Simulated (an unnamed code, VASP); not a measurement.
# Cross-check of Al2Se3 between VASP and the unnamed code

Wanted: the spread between two codes on one cell, functional and k mesh. Of the first pair: The structure shown is the start of the unnamed-code relaxation below; VASP solves that cell, so the two are compared at the walk's first step.

Program: the unnamed code. Level of theory: plane waves, with VASP 6.6.1 beside it; PBE. Results are calculated unless marked as measured.

## 1. Starting point

The cell holds 5 atoms: 3 Se and 2 Al. Cell: a = 3.742 Å, b = 3.742 Å, c = 35.821 Å, α = 90.0°, β = 90.0°, γ = 60.0°. Vacuum lies along c. The height across the vacuum is the one that the program set for its solve, not the one typed.

## 2. The unnamed code: relaxation, PBE

The unnamed code runs on its default PAW (the set named soft_2) files.

The two programs are compared at the cell with which this relaxation starts, whose forces are those of its first step.

Contents of input.yaml:

```yaml
crystal:
  lattice:
    - [3.74231399, 0.0, 0.0]
    - [1.86940126, 3.24166985, 0.0]
    - [0.0, 0.0, 22.38511104]
  atoms:
    - { symbol: Se, position: [0.6664557, 0.66659413, 0.63424845] }
    - { symbol: Se, position: [0.99876171, 0.99970016, 0.36575155] }
    - { symbol: Se, position: [0.33260871, 0.33314714, 0.5] }
    - { symbol: Al, position: [0.0, 0.0, 0.57865616] }
    - { symbol: Al, position: [0.66521741, 0.66629429, 0.42134384] }
  periodic: [true, true, false]
kpoints:
  mp_grid: { grid: [8, 8, 1] }
scf:
  occupations: { method: fermi_dirac, width: 0.05 }
hamiltonian:
  xc: pbe
  pseudopotentials: { kind: paw }
output:
  forces: true
  stress: true
relax:
  f_tol: 0.02
  max_steps: 50
  cell: {}
```

Started as:

```sh
dft run input.yaml --threads 4 --pin off --max-ram 8192MiB --backend cpu --events-out ev --progress --plain --runs-dir out
```

Numbers of over 12 decimals in the logs are rounded to 6 here.

The program printed:

```text
Warning: crystal.periodic: the lattice vector that does not repeat stood 0.000° off the slab's normal, 22.385 Å along it as the deck builds it. The run solves the slab on a vector along the normal, 35.821 Å long, with every atom where it was (on the deck's vector they left 16.37 Å outside them, and the widest stretch free of ions among them is 1.76 Å). A fractional position that the run reports is one of the run's ce [...]
crystal.periodic: the lattice vector that does not repeat stood 0.000° off the slab's normal, 22.385 Å along it as the deck builds it. The run solves the slab on a vector along the normal, 35.821 Å long, with every atom where it was (on the deck's vector they left 16.37 Å outside them, and the widest stretch free of ions among them is 1.76 Å). A fractional position that the run reports is one of the run's cell, which [...]
Engine: dft, x86_64-unknown-linux-gnu
Pseudopotentials: kind: paw
Pseudopotential: Se, paw, valence charge 16, recommended cutoff 420 eV (normal), Se.paw
Pseudopotential: Al, paw, valence charge 3, recommended cutoff 420 eV (normal), Al.paw
Functional definition: PBE
  parameter kappa = 0.804
  parameter beta = 0.066725
  exchange = pbe_x(kappa = kappa, mu = beta*pi^2/3)
  correlation = pbe_c(beta = beta)
Crystal: 5 atoms, lattice volume = 434.553 Å³
Basis set: ecut = 420 eV, 8515 PW (Γ), exchange–correlation on 54×54×480 points (8 copies of the dense FFT grid, shifted against one another)
Bands: 33, of which v1, the nominal top of the filled ones, is band 27 counted from 1 (26 counted from 0)
Symmetry: 2 space group operations
Space group: P-1 (ITA 2), of the structure as read, at distance tolerance 7.6e-5 Å
k-points: 34 of 64
Non-local potential: Se, projectors of the file, l = 0: 2, l = 1: 2, l = 2: 3, l = 3: 1
Non-local potential: Al, projectors of the file, l = 0: 2, l = 1: 2, l = 2: 1
PAW form: soft (Blöchl's): semilocal exchange-correlation on the pseudo side does not see the compensation charge
PAW one-centre angular grid: Se, 590 points (default); XC on 64 Gauss nodes
PAW one-centre angular grid: Al, 110 points (default); XC on 64 Gauss nodes
Initial density: superposition of atomic densities (neutral atoms: chi_scale 0, normalization atom), corrected by the library's trained network
Initial wavefunctions: pseudopotential atomic-orbital guess
Functional: x = pbe(κ = 0.804, μ = 0.219515), c = pbe(β = 0.066725)
SCF iter   1: F=—  HF=-17486.141700 eV  |F-HF|=—  |Δ(HF+E_count)|=         —  Δρ=9.44e-4  dr2=1.17e-2  ethr=1.77e-3  ⟨swp⟩=16.7  Hψ=7853  notcnv=0  defer=6
[...]
SCF iter   6: F=-17486.154781 eV  HF=-17486.154781 eV  |F-HF|=2.05e-7  |Δ(HF+E_count)|=   9.72e-7  Δρ=7.71e-6  dr2=1.82e-7  ethr=9.26e-10  ⟨swp⟩=6.9  Hψ=5020  notcnv=0
SCF 2 converged in 6 iterations: F = -17486.154781 eV  dr2 = 1.82e-7
  greatest PAW one-centre occupation: 1.000 electrons in one spin orbital (limit 2), on the Se atom at site 1 (counted from 0), in its partial waves of l = 2
relax step   2: F+E_penalty+E_count = -17486.15478135 eV  Δ(F+E_penalty+E_count) = -1.836e-2 eV  max|allowed force component| = 1.524e-1 eV/Å  Δτ_max = 0.0551 Å  P = -0.143 N/m  Ω = 423.240 Å³  energy of the carried Pulay correction = +4.033e-4 eV  fix = [c, alpha, beta]  reactions: c -0.000 N/m; alpha +0.000, beta +0.000 N/m/rad  (6 SCF iters, dr2 threshold 5.00e-7 eV, accepted)
[...]
relax step   3: F+E_penalty+E_count = -17486.16326836 eV  Δ(F+E_penalty+E_count) = -8.487e-3 eV  max|allowed force component| = 2.791e-2 eV/Å  Δτ_max = 0.0466 Å  P = +0.155 N/m  Ω = 423.190 Å³  energy of the carried Pulay correction = +4.051e-4 eV  fix = [c, alpha, beta]  reactions: c +0.000 N/m; alpha -0.000, beta +0.000 N/m/rad  (6 SCF iters, dr2 threshold 5.00e-7 eV, accepted)
[...]
relax step   4: F+E_penalty+E_count = -17486.16351526 eV  Δ(F+E_penalty+E_count) = -2.469e-4 eV  max|allowed force component| = 1.746e-3 eV/Å  Δτ_max = 0.0058 Å  P = +0.018 N/m  Ω = 423.599 Å³  energy of the carried Pulay correction = +3.903e-4 eV  fix = [c, alpha, beta]  reactions: c -0.000 N/m; alpha -0.000, beta -0.000 N/m/rad  (6 SCF iters, dr2 threshold 4.87e-8 eV, accepted)
[...]
relax step   5: F+E_penalty+E_count = -17486.16317313 eV  Δ(F+E_penalty+E_count) = +3.421e-4 eV  max|allowed force component| = 1.769e-3 eV/Å  Δτ_max = 0.0000 Å  P = +0.014 N/m  Ω = 423.599 Å³  fix = [c, alpha, beta]  reactions: c +0.000 N/m; alpha -0.000, beta -0.000 N/m/rad  stress off target by 1.60e-2 N/m on what of the cell is left free  SCF on the basis re-selected at this cell (its energy is not comparable with the rows above)  (6 SCF iters)
basis re-selected at this cell: Δ(F+E_penalty+E_count) = +3.421e-4 eV, ΔP = -0.004 N/m vs the last step (what re-selecting the basis moved, of the pressure what is left beyond the Pulay correction that the steps carried, after the strain that the cell walked since its last selection, with what the two solves' SCF thresholds leave and, on support functions, any second-order correction that the steps lacked; it is no measure of the basis error at this ecutwfc). The dense FFT grid was sized anew with the basis: this SCF ran on 25×25×240 points, the steps before it on 27×27×240, so part of this shift can come from that change (see relax.cell in the input reference). [rest of the remark cut]
SCF converged after 6 iterations
Free energy (F): -17486.163173 eV
Harris-Foulkes:  -17486.163173 eV  (|F-HF|=4.37e-11)
Internal energy: -17486.163114 eV  (E = F + TS)
E sigma→0 (E₀):  -17486.163143 eV
Entropy (-TS):   -0.000059 eV (-0.012 meV/atom)
Fermi energy:    -5.763624 eV
--- Per-component energies (eV) ---
  E_band       = -1845.141661
  E_kinetic    = 403.893711
  E_local      = -144847.136125  (includes V_loc(G=0)·N_el)
  E_nonlocal   = -1769.298537
  E_hartree    = 72035.025186
  E_xc         = -393.444932
  E_vxc        = -354.366311  (∫ρ·V_xc dr)
  E_paw        = -6667.114689  (= ΣΔE_a)
  E_vpaw       = 651.717160  (= ΣTr[D̂ρ^β])
  E_aug_tail   = -0.001753  (compensation charges beyond the density's cutoff)
  E_ewald      = 63751.914024
  E_smearing   = -0.000059  (= −TS)
  E_closure    = 0.000000  (closes the sum)
  Σ components = -17486.163173   (vs F -17486.163173, Δ=0.00e0)
--- Forces (eV/Å), atoms counted from 1 ---
  atom   1  Se    -0.00002869     0.00008798     0.00110906
  atom   2  Se     0.00002869    -0.00008798    -0.00110906
  atom   3  Se     0.00000000     0.00000000     0.00000000
  atom   4  Al    -0.00037821    -0.00013520     0.00176864
  atom   5  Al     0.00037821     0.00013520    -0.00176864
  max |Σ_I F_I| component: 0.00e0 eV/Å
--- 2D stress c σ (N/m, compression-positive) ---
        0.014681      -0.001683       0.000000
       -0.001683       0.013877       0.000000
        0.000000       0.000000       0.000000
  P = ½ c Tr σ = 0.0143 N/m
--- Relaxed structure (4 steps of the walk, 4 accepted, 1 SCFs on fresh bases) ---
  F+E_penalty+E_count = -17486.16317313 eV   max|allowed force component| = 1.769e-3 eV/Å   (the final SCF, on the basis selected at the relaxed cell)
  cell:  # Å, volume = 423.5991 Å³
    - [3.695230, 0.00100028, 0]
    - [1.846748, 3.200721, 0]
    - [0, 0, 35.820666]
  atoms:
    - { symbol: Se, position: [0.666027, 0.666496, 0.396494] }
    - { symbol: Se, position: [0.999191, 0.999798, 0.228428] }
    - { symbol: Se, position: [0.332608706, 0.333147, 0.312461] }
    - { symbol: Al, position: [-0.000635817, -0.000161287, 0.362143] }
    - { symbol: Al, position: [0.665853, 0.666456, 0.262778] }
```

Elapsed: 18 s, on 4 threads of AMD EPYC 9R14 (Zen 4), shared host; peak memory 1 GiB.

In the SCF lines HF is the Harris–Foulkes energy and dr2 the Hartree energy of the density residual, in eV; the loop may stop once dr2 is under the threshold and the program's other checks hold. Hψ counts applications of the Hamiltonian.

## 3. VASP: single point, PBE, start cell, pair 1

The same cell, functional, mesh and smearing now go to VASP, with its own data sets.

Lines of VASP's logs that name or quote its potential files are left out.

Contents of INCAR:

```
SYSTEM = Al2Se3
PREC = Accurate
ENCUT = 400
EDIFF = 1E-06
NELM = 120
ISMEAR = -1
SIGMA = 0.05
LREAL = .FALSE.
ALGO = Normal
GGA = PE
NBANDS = 18
LORBIT = 11
LWAVE = .FALSE.
LCHARG = .FALSE.
ISIF = 2
LDIPOL = .TRUE.
IDIPOL = 3
DIPOL = 0.5 0.5 0.312
LVHAR = .TRUE.
LASPH = .TRUE.
GGA_COMPAT = .FALSE.
EFERMI = MIDGAP
NELMDL = -8
KPAR = 2
```

Contents of POSCAR:

```
Al2Se3
1.0
    3.7423140000      0.0000000000      0.0000000000
    1.8694010000      3.2416700000      0.0000000000
    0.0000000000      0.0000000000     35.8206660000
Se Al
3 2
Direct
    0.6664556684      0.6665940703      0.3963556121
    0.9987618707      0.9997001545      0.2285660741
    0.3326087696      0.3331471124      0.3124608571
    0.0000000000      0.0000000000      0.3616147729
    0.6652175391      0.6662942249      0.2633069134
```

Contents of KPOINTS:

```
Automatic mesh
0
Gamma
8 8 1
0 0 0
```

PAW data sets: Se and Al (PBE family, release 64).

Started as:

```sh
mpirun -np 2 vasp_std
```

The program printed:

```text
[banner, memory and clock lines left out]
running    2 mpi-ranks, on    1 nodes
 distrk:  each k-point on    1 cores,    2 groups
 distr:  one band on    1 cores,    1 groups

 POSCAR found type information on POSCAR SeAl
 POSCAR found :  2 types and       5 ions
 LDA part: xc-table for (Slater+PW92), standard interpolation
 POSCAR, INCAR and KPOINTS ok, starting setup
 FFT: planning ... GRIDC
 FFT: planning ... GRID_SOFT
 FFT: planning ... GRID
 WAVECAR not read
 entering main loop
       N       E                     dE             d eps       ncg     rms          rms(c)
DAV:   1     0.164200978825E+03    0.16420E+03   -0.64900E+03  1224   0.748E+02
DAV:   2     0.135132154860E+01   -0.16285E+03   -0.15680E+03  1808   0.153E+02
DAV:   3    -0.216467606797E+02   -0.22998E+02   -0.22787E+02  1414   0.686E+01
DAV:   4    -0.223889111813E+02   -0.74215E+00   -0.74115E+00  1786   0.153E+01
DAV:   5    -0.224035641444E+02   -0.14653E-01   -0.14647E-01  1716   0.193E+00
DAV:   6    -0.224041581583E+02   -0.59401E-03   -0.59397E-03  1996   0.387E-01
DAV:   7    -0.224041723628E+02   -0.14205E-04   -0.14204E-04  1844   0.499E-02
DAV:   8    -0.224041725487E+02   -0.18585E-06   -0.18556E-06  1748   0.592E-03    0.592E+00
DAV:   9    -0.219613624735E+02    0.44281E+00   -0.73617E-01  1426   0.394E+00    0.369E+00
DAV:  10    -0.218966829203E+02    0.64680E-01   -0.52906E-01  1682   0.334E+00    0.896E-01
DAV:  11    -0.218880922372E+02    0.85907E-02   -0.60530E-02  1658   0.127E+00    0.271E-01
DAV:  12    -0.218880881482E+02    0.40890E-05   -0.48586E-03  1654   0.406E-01    0.103E-01
DAV:  13    -0.218879335097E+02    0.15464E-03   -0.44754E-04  1882   0.114E-01    0.593E-02
DAV:  14    -0.218878208271E+02    0.11268E-03   -0.17748E-04  1752   0.632E-02    0.233E-02
[...]
DAV:  20    -0.218881383274E+02   -0.16671E-04   -0.10098E-06  1410   0.484E-03    0.231E-03
DAV:  21    -0.218881699478E+02   -0.31620E-04   -0.10606E-06  1388   0.376E-03    0.317E-03
DAV:  22    -0.218881772454E+02   -0.72976E-05   -0.22702E-07  1366   0.231E-03    0.138E-03
DAV:  23    -0.218881865922E+02   -0.93468E-05   -0.42174E-07  1220   0.247E-03    0.152E-03
DAV:  24    -0.218881889246E+02   -0.23325E-05   -0.84610E-08  1240   0.139E-03    0.520E-04
DAV:  25    -0.218881903269E+02   -0.14022E-05   -0.58787E-08  1154   0.104E-03    0.174E-04
DAV:  26    -0.218881915255E+02   -0.11987E-05   -0.45153E-08  1210   0.793E-04    0.438E-04
DAV:  27    -0.218881917234E+02   -0.19782E-06   -0.39720E-09  1048   0.302E-04
   1 F= -.21888192E+02 E0= -.21888154E+02  d E =-.763397E-04
```

Parts of OUTCAR (step 3):

```text
ion  position               nearest neighbor table
   1  0.666  0.667  0.396-   4 2.49   4 2.49   4 2.49
   2  0.999  1.000  0.229-   5 2.49   5 2.49   5 2.49
   3  0.333  0.333  0.312-   4 2.78   5 2.78   4 2.79   5 2.79   4 2.79   5 2.79
   4  0.000  0.000  0.362-   1 2.49   1 2.49   1 2.49   3 2.78   3 2.79   3 2.79
   5  0.665  0.666  0.263-   2 2.49   2 2.49   2 2.49   3 2.78   3 2.79   3 2.79

  LATTYP: Found a simple monoclinic cell.
 ALAT       =     3.7420695461
 B/A-ratio  =     9.5724212388
 C/A-ratio  =     1.0000653259
 COS(beta)  =    -0.4995634039

 Subroutine GETGRP returns: Found  2 space group operations
 (whereof  1 operations were pure point group operations)

The static configuration has the point symmetry C_1 .
 The point group associated with its full space group is S_2 .

 Found     34 irreducible k-points:

   k-points           NKPTS =     34   k-points in BZ     NKDIM =     34   number of bands    NBANDS=     18

   dimension x,y,z NGX =    24 NGY =   24 NGZ =  240
   dimension x,y,z NGXF=    48 NGYF=   48 NGZF=  480

   ENCUT  =  400.0 eV  29.40 Ry    5.42 a.u.   6.10  6.10 58.41*2*pi/ulx,y,z

   NELECT =      24.0000    total number of electrons

 k-points in reciprocal lattice and weights: Automatic mesh
   0.00000000  0.00000000  0.00000000       0.016
   0.12500000  0.00000000  0.00000000       0.031
   0.25000000  0.00000000  0.00000000       0.031
   0.37500000  0.00000000  0.00000000       0.031
   0.50000000  0.00000000  0.00000000       0.016
   0.00000000  0.12500000  0.00000000       0.031
   0.12500000  0.12500000  0.00000000       0.031
   0.25000000  0.12500000  0.00000000       0.031
   0.37500000  0.12500000  0.00000000       0.031
[...]
0.37500000  0.50000000  0.00000000       0.031
   0.50000000  0.50000000  0.00000000       0.016

 dipolmoment           0.000000      0.000000      0.000002 electrons x Angstroem

 average (electrostatic) potential at core
       1 -60.7391       2 -60.7391       3 -61.2594       4 -84.1608       5 -84.1607

 E-fermi :  -3.3751

 k-point     1 :       0.0000    0.0000    0.0000
  band No.  band energies     occupation
    ...
      8      -4.1293      2.00000
      9      -3.9374      1.99997
     10      -3.9312      1.99997
     11      -3.8276      1.99977
     12      -3.8262      1.99976
     13      -1.2712      0.00000
     14       0.0612      0.00000
     15       0.0866      0.00000
     16       1.2251      0.00000
     17       1.2295      0.00000
    ...

 k-point     2 :       0.1250    0.0000    0.0000
  band No.  band energies     occupation
    ...
      8      -4.6926      2.00000
      9      -4.4996      2.00000
     10      -4.1328      2.00000
     11      -4.0596      2.00000
     12      -3.7688      1.99924
     13      -0.4680      0.00000
     14      -0.1895      0.00000
     15       0.9466      0.00000
     16       1.4657      0.00000
     17       1.5840      0.00000
    ...

 k-point     3 :       0.2500    0.0000    0.0000
  band No.  band energies     occupation
    ...
      8      -5.3051      2.00000
      9      -5.0878      2.00000
     10      -4.5838      2.00000
     11      -4.1128      2.00000
     12      -3.9251      1.99997
     13      -1.6708      0.00000
     14       0.2852      0.00000
     15       0.8792      0.00000
     16       1.7608      0.00000
     17       2.1258      0.00000
    ...

  Total       -1.6720887     -1.6826793     -0.3867318      0.0064526      0.0006517     -0.0014278
  in kB       -6.1649166     -6.2039637     -1.4258628      0.0237903      0.0024029     -0.0052642
  external PRESSURE =      -4.5982477 kB  Pullay stress =       0.0000000 kB

  energy-cutoff  :      400.00
  volume of cell :      434.55
      direct lattice vectors                 reciprocal lattice vectors
     3.742314000  0.000000000  0.000000000     0.267214349 -0.154096738  0.000000000
     1.869401000  3.241670000  0.000000000     0.000000000  0.308482973  0.000000000
     0.000000000  0.000000000 35.820666000     0.000000000  0.000000000  0.027916846

 POSITION                                       TOTAL-FORCE (eV/Angst)
 -----------------------------------------------------------------------------------
      3.74022      2.16088     14.19772         0.002285      0.000535     -0.241539
      5.60652      3.24070      8.18739        -0.002285     -0.000535      0.241539
      1.86751      1.07995     11.19256         0.000000      0.000000      0.000000
      0.00000      0.00000     12.95328        -0.004340     -0.000731      0.310213
      3.73502      2.15991      9.43183         0.004340      0.000731     -0.310213
 -----------------------------------------------------------------------------------
    total drift:                                0.000003      0.000000     -0.000281

  FREE ENERGIE OF THE ION-ELECTRON SYSTEM (eV)
  ---------------------------------------------------
  free  energy   TOTEN  =       -21.8881917234 eV

  energy  without entropy=      -21.8881153837  energy(sigma->0) =      -21.88815355

 vacuum level on the upper side and lower side of the slab         2.510         2.510

 total charge
# of ion       s       p       d       tot
------------------------------------------
    1        1.461   2.397   0.028   3.886
    2        1.461   2.397   0.028   3.886
    3        1.455   2.389   0.026   3.870
    4        0.367   0.304   0.000   0.671
    5        0.367   0.304   0.000   0.671
--------------------------------------------------
tot          5.111   7.792   0.082  12.985

[... 3 further parts left out ...]
```

[end of part 1 of 2]

[Lines on the potential files, build, host, timing and source positions are cut from VASP's logs without a mark.]

[Logs are printed without paths, hosts, clocks, repeated set-up lines and the standing remarks that a program may print on its own settings, such as how far it seeks lower states.]

[Hosts, paths, dates, database ids (printed as entryN), source tags and the programs' standing remarks are cut or masked in the printed files.]

[VASP runs that did not converge can be left out without a line of their own.]
